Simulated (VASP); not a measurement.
# Al2CoO4: structure and properties in VASP, part 4 of 6

Aim: relax Al2CoO4, then compute properties on the relaxed cell. The start is a computed cell from the Materials Project.

VASP 6.6.1; r2SCAN, spin-polarised from a ferromagnetic start; plane waves and PAW (Al, Co, O).

Still holding for the runs below: The magnetic state follows from one typed start and may not be the lowest. Experiment finds antiferromagnetic order in this phase (below 6.5 K, arxiv:1607.05309), so this ferromagnetic run describes another state.

So far, gap on the k-mesh (eV): step 2 (relaxing cell and atoms (r2SCAN)) 2.10; step 3 (single point with fields (r2SCAN)) 2.10. The relaxed cell has a = 8.088 Å (conventional setting).

### 5. Density of states (r2SCAN)

Here the states are counted by energy and projected on the atoms. The mesh is finer than in the run before.

The input, INCAR:

```
SYSTEM = Al2CoO4
PREC = Accurate
ENCUT = 520
EDIFF = 1E-06
NELM = 100
ISMEAR = -5
SIGMA = 0.05
LREAL = .FALSE.
ALGO = Normal
METAGGA = R2SCAN
LASPH = .TRUE.
NBANDS = 82
ISPIN = 2
MAGMOM = 0.003 0.003 0.003 0.003 2.647 2.647 0.056 0.056 0.056 0.056 0.056 0.056 0.056 0.056
LMAXMIX = 4
LORBIT = 11
LWAVE = .FALSE.
LCHARG = .FALSE.
KPAR = 8
NEDOS = 2001
```

The input, POSCAR:

```
Al2CoO4
1.0
    0.0000000000      4.0440252571      4.0440252571
    4.0440252571      0.0000000000      4.0440252571
    4.0440252571      4.0440252571      0.0000000000
Al Co O
4 2 8
Direct
    0.6250000000      0.1250000000      0.6250000000
    0.1250000000      0.6250000000      0.6250000000
    0.6250000000      0.6250000000      0.1250000000
    0.6250000000      0.6250000000      0.6250000000
    0.0000000000      0.0000000000      0.0000000000
    0.2500000000      0.2500000000      0.2500000000
    0.3894339991      0.8316980128      0.3894339991
    0.8605660009      0.8605660009      0.8605660009
    0.3894339991      0.3894339991      0.8316980128
    0.8316980128      0.3894339991      0.3894339991
    0.4183019872      0.8605660009      0.8605660009
    0.8605660009      0.8605660009      0.4183019872
    0.3894339991      0.3894339991      0.3894339991
    0.8605660009      0.4183019872      0.8605660009
```

The input, KPOINTS:

```
Automatic mesh
0
Gamma
7 7 7
0 0 0
```

The projector-augmented-wave data sets are Al, Co and O (PBE family, release 64).

On the command line:

```
mpirun -np 8 vasp_std
```

What it wrote:

```text
[... set-up lines as in an earlier step ...]
 entering main loop
       N       E                     dE             d eps       ncg     rms          rms(c)
DAV:   1     0.681108942234E+03    0.68111E+03   -0.32244E+04  6560   0.101E+03
DAV:   2    -0.841776382897E+02   -0.76529E+03   -0.67698E+03  6952   0.301E+02
DAV:   3    -0.173458186758E+03   -0.89281E+02   -0.84618E+02  7262   0.110E+02
DAV:   4    -0.176255001007E+03   -0.27968E+01   -0.27736E+01  7672   0.202E+01
DAV:   5    -0.176327715816E+03   -0.72715E-01   -0.72675E-01  9280   0.312E+00    0.341E+01
DAV:   6    -0.147829448607E+03    0.28498E+02   -0.12064E+02  9192   0.679E+01    0.665E+01
DAV:   7    -0.136659908070E+03    0.11170E+02   -0.35865E+01  8392   0.862E+01    0.134E+01
DAV:   8    -0.138833978426E+03   -0.21741E+01   -0.95024E+00  8536   0.148E+01    0.757E+00
DAV:   9    -0.139690929631E+03   -0.85695E+00   -0.79633E-01  9202   0.632E+00    0.320E+00
DAV:  10    -0.139727475465E+03   -0.36546E-01   -0.17506E-01  8902   0.391E+00    0.217E+00
DAV:  11    -0.139756705564E+03   -0.29230E-01   -0.36991E-02  7628   0.142E+00    0.924E-01
DAV:  12    -0.139757076371E+03   -0.37081E-03   -0.56384E-03  8584   0.437E-01    0.421E-01
DAV:  13    -0.139755732793E+03    0.13436E-02   -0.12668E-03  9200   0.617E-01    0.136E-01
DAV:  14    -0.139755786321E+03   -0.53529E-04   -0.98010E-04  9840   0.299E-01    0.327E-02
DAV:  15    -0.139755813145E+03   -0.26824E-04   -0.23159E-04  7310   0.600E-02    0.193E-02
DAV:  16    -0.139755810009E+03    0.31362E-05   -0.15523E-05  8032   0.174E-02    0.962E-03
DAV:  17    -0.139755806186E+03    0.38225E-05   -0.12567E-06  5964   0.900E-03    0.444E-03
DAV:  18    -0.139755807477E+03   -0.12907E-05   -0.80894E-07  4044   0.101E-02    0.152E-03
DAV:  19    -0.139755807734E+03   -0.25713E-06   -0.23699E-07  3758   0.206E-03
   1 F= -.13975581E+03 E0= -.13975581E+03  d E =0.000000E+00  mag=     6.0000
```

It took 5.9 min on 8 MPI ranks of AMD EPYC 9R45, shared host; peak memory 5 GiB.

From OUTCAR (step 5):

```text
   k-points           NKPTS =     20   k-points in BZ     NKDIM =     20   number of bands    NBANDS=     82

   NELECT =      78.0000    total number of electrons

 E-fermi :   7.0316

 k-point     2 :       0.1429    0.0000    0.0000
  band No.  band energies     occupation
    ...
     38       5.6544      1.00000
     39       5.6544      1.00000
     40       5.8274      1.00000
     41       6.0748      1.00000
     42       6.0748      1.00000
     43      10.5254      0.00000
     44      13.9367      0.00000
     45      14.3043      0.00000
     46      14.3043      0.00000
     47      14.5704      0.00000
    ...

 k-point     3 :       0.2857    0.0000    0.0000
  band No.  band energies     occupation
    ...
     38       5.4666      1.00000
     39       5.6654      1.00000
     40       5.6654      1.00000
     41       5.9854      1.00000
     42       5.9854      1.00000
     43      11.3057      0.00000
     44      13.5476      0.00000
     45      14.6552      0.00000
     46      14.6840      0.00000
     47      14.6840      0.00000
    ...

  Total        0.0509563      0.0509563      0.0509563      0.0000000      0.0000000      0.0000000
  in kB        0.6172153      0.6172153      0.6172153      0.0000000      0.0000000      0.0000000
  external PRESSURE =       0.6172153 kB  Pullay stress =       0.0000000 kB

 POSITION                                       TOTAL-FORCE (eV/Angst)
 -----------------------------------------------------------------------------------
      3.03302      5.05503      3.03302         0.000000     -0.000000      0.000000
      5.05503      3.03302      3.03302         0.000000      0.000000      0.000000
      3.03302      3.03302      5.05503         0.000000     -0.000000      0.000000
      5.05503      5.05503      5.05503         0.000000     -0.000000      0.000000
      0.00000      0.00000      0.00000         0.000000      0.000000      0.000000
      2.02201      2.02201      2.02201         0.000000     -0.000000      0.000000
      4.93829      3.14976      4.93829        -0.003224      0.003224     -0.003224
      6.96030      6.96030      6.96030        -0.003224     -0.003224     -0.003224
      4.93829      4.93829      3.14976        -0.003224     -0.003224      0.003224
      3.14976      4.93829      4.93829         0.003224     -0.003224     -0.003224
      6.96030      5.17177      5.17177        -0.003224      0.003224      0.003224
      5.17177      5.17177      6.96030         0.003224      0.003224     -0.003224
      3.14976      3.14976      3.14976         0.003224      0.003224      0.003224
      5.17177      6.96030      5.17177         0.003224     -0.003224      0.003224
 -----------------------------------------------------------------------------------
    total drift:                               -0.000000     -0.000000      0.000000

  FREE ENERGIE OF THE ION-ELECTRON SYSTEM (eV)
  ---------------------------------------------------
  free  energy   TOTEN  =      -139.7558077342 eV

  energy  without entropy=     -139.7558077342  energy(sigma->0) =     -139.75580773

[... 11 parts as in an earlier step ...]

[... 11 further parts left out ...]
```

This step gave:

```
irreducible k-points           : 20
free energy (TOTEN)            : -139.7558 eV
Fermi energy                   : 7.032 eV
pressure                       : 0.06172 GPa
valence top at k               : 0.4286, 0.4286, 0
conduction bottom at k         : 0.2857, 0, 0
least direct gap at k          : -0.4286, 0.2857, 0
gap on the k-mesh              : 2.086 eV
least direct gap on the k-mesh : 2.194 eV
```

The density of states has structure finer than the step of the table below, so its rows give means over 0.5 eV, whole bins alone (the curve runs from -12.0 to 7.99 eV). Peaks (eV: height): total down -3.65: 13.6, -2.97: 13.7, -0.27: 19.4, 2.28: 16.5; total up -3.73: 13.1, -3.35: 11.4, -1.47: 14.3, -1.32: 18.0; O p up -4.10: 6.42, -3.73: 7.39, -3.35: 7.79, -1.32: 5.48; O p down -4.03: 6.22, -3.80: 8.66, -3.65: 8.77, -2.97: 9.44; Co d up -2.22: 4.32, -2.07: 4.69, -1.47: 9.51, -1.32: 10.0.

States under -12.0 eV and over 8.0 eV are left out. The density of states by energy, zero at the valence-band top; means over each step; 7 of 16 lines; values in states/eV/cell:

```csv
energy (eV),total down,total up,O p up,O p down,Co d up,Co d down,Co p up
-9.0,0,0,0,0,0,0,0
-8.5,0,0.0288,0.0131,0,3.2e-4,0,1.7e-4
-8.0,0.698,1.79,0.815,0.316,0.0655,0.00512,0.0339
-7.5,4.57,6.95,3.20,2.14,0.502,0.0972,0.114
-7.0,5.47,3.48,1.63,2.64,0.204,0.180,0.0238
-6.5,3.13,2.65,1.28,1.55,0.190,0.0810,0.0180
-6.0,1.70,2.32,1.16,0.888,0.277,0.0509,0.0202
-5.5,3.47,5.64,2.85,1.93,0.945,0.0905,0.0940
-5.0,4.06,5.86,2.72,2.39,1.57,0.146,0.0846
-4.5,2.65,4.01,2.06,1.57,0.799,0.121,0.0452
-4.0,8.39,7.45,4.25,5.25,1.03,0.583,0.0461
-3.5,7.84,7.53,4.82,5.17,0.630,0.430,0.0816
-3.0,6.11,0.375,0.263,4.22,0.00937,0.355,0.00160
-2.5,0,0.344,0.0440,0,0.249,0,0.00461
-2.0,0,4.76,0.673,0,3.45,0,0.0644
-1.5,0,11.9,2.72,0,7.73,0,0.207
-1.0,0,3.03,1.06,0,1.57,0,0.0765
-0.5,2.14,0,0,0.118,0,1.88,0
0.0,5.89,0,0,0.479,0,5.04,0
0.5,0,0,0,0,0,0,0
1.0,0,0,0,0,0,0,0
1.5,0,0,0,0,0,0,0
2.0,3.09,0,0,0.197,0,2.37,0
2.5,4.95,0,0,0.337,0,3.91,0
3.0,3.96,3.4e-4,0,0.297,0,3.36,0
3.5,0.00277,0.0578,0.00440,8.6e-5,0,0,2.4e-4
4.0,0.0739,0.146,0.0169,0.00547,2.5e-5,9.1e-5,0.00115
4.5,0.153,0.245,0.0375,0.0166,7.0e-4,9.6e-4,0.00279
5.0,0.238,0.405,0.0734,0.0329,0.00255,0.00308,0.00506
5.5,0.360,0.663,0.135,0.0581,0.00712,0.00794,0.00828
6.0,0.570,0.646,0.128,0.103,0.0122,0.0178,0.0148
6.5,0.669,1.45,0.236,0.123,0.0533,0.0269,0.0545
7.0,1.06,0.584,0.0554,0.160,0.0317,0.0539,0.0357
7.5,1.19,2.22,0.260,0.142,0.0912,0.0625,0.147
```

The gap on this mesh is 2.09 eV. In the top eV of the valence band the largest shares in the PAW spheres are Co d 85 % and O p 8 %; in the lowest eV of the conduction band, Co d 80 % and O p 7 %. The rest lies in smaller channels or between the spheres.

(Continued in part 5 of 6.)

[Lines on the potential files, build, host, timing and source positions are cut from VASP's logs without a mark.]

[Logs are printed without paths, hosts, clocks, repeated set-up lines and the standing remarks that a program may print on its own settings, such as how far it seeks lower states.]

[Hosts, paths, dates, database ids (printed as entryN), source tags and the programs' standing remarks are cut or masked in the printed files.]

[A measured line is paired with the nearest computed mode of its activity, which favours agreement.]

[In band tables of VASP the shares of atoms and orbitals are scaled to a sum of 1 inside the atoms' spheres.]
